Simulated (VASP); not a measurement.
## ZrOF2: single point with PBE

ZrOF2:

```xyz
8
Lattice="-2.1189 3.6614 0.0004 -0.0028 -0.0024 3.9130 7.3122 4.2198 0.0044" Properties=species:S:1:pos:R:3 pbc="T T T"
Zr    3.5472    3.4197    0.0026
Zr    0.0224    1.0824    0.0003
O     3.2505    3.4873    1.9589
O     7.2454    5.0085    1.9612
F    -0.9080    2.9384    0.0008
F     4.6905    1.6864    0.0027
F    -0.3139    5.8031    0.0014
F     5.3550    4.4355    0.0038
```

```json
{
  "Program": "VASP 6.6.1",
  "Task": "single point",
  "Functional": "PBE",
  "Potentials or basis": "VASP PAW PBE potentials, release 64 (Zr_sv, O, F)",
  "Cutoff": "520 eV",
  "k mesh": "4 × 4 × 2",
  "Occupations": "gaussian, width 0.1 eV",
  "Spin": "no spin polarisation"
}
```

```
Pressure               : 0.2 GPa
Largest force          : 0.027 eV/Å
Band gap on the k mesh : 3.89 eV (least direct gap 3.93 eV)
```

Forces in eV/Å, atoms in the order of the input:
```
Zr  -0.004  0.000 -0.001
Zr  -0.003 -0.009  0.001
O   -0.024  0.012  0.001
O   -0.001 -0.023 -0.001
F   -0.011  0.019  0.000
F    0.011 -0.018 -0.001
F    0.014  0.013  0.000
F    0.019  0.006 -0.001
```

Stress tensor (GPa, compression positive):
```
0.14 0.07 0.01
0.07 0.07 0.01
0.01 0.01 0.34
```

Levels at points of the mesh, in eV from the valence-band top:
| k point | band 30 | band 31 | band 32 | band 33 | band 34 | band 35 |
| --- | --- | --- | --- | --- | --- | --- |
| (0.00, 0.00, 0.00) | -0.13 | -0.09 | -0.01 | 3.92 | 4.09 | 4.42 |
| (0.50, 0.00, 0.00) | -0.13 | -0.09 | 0.00 | 4.45 | 4.77 | 5.10 |
| (0.00, 0.50, 0.00) | -1.17 | -1.06 | -0.40 | 3.90 | 4.86 | 6.05 |
| (0.50, 0.50, 0.00) | -0.42 | -0.39 | -0.38 | 4.78 | 5.60 | 6.35 |
| (0.00, 0.00, 0.50) | -0.18 | -0.07 | -0.07 | 4.29 | 4.29 | 4.39 |
| (0.50, 0.00, 0.50) | -0.20 | -0.06 | -0.05 | 4.80 | 4.80 | 5.15 |
| (0.00, 0.50, 0.50) | -1.16 | -0.71 | -0.71 | 4.38 | 4.38 | 6.31 |
| (0.50, 0.50, 0.50) | -0.71 | -0.40 | -0.40 | 5.18 | 5.18 | 6.59 |

Wall time 2.9 min on 1 thread of Oxide Virtual Turin-like Processor, on a shared host, peak memory 0.25 GiB.

A k mesh can miss the band edges.
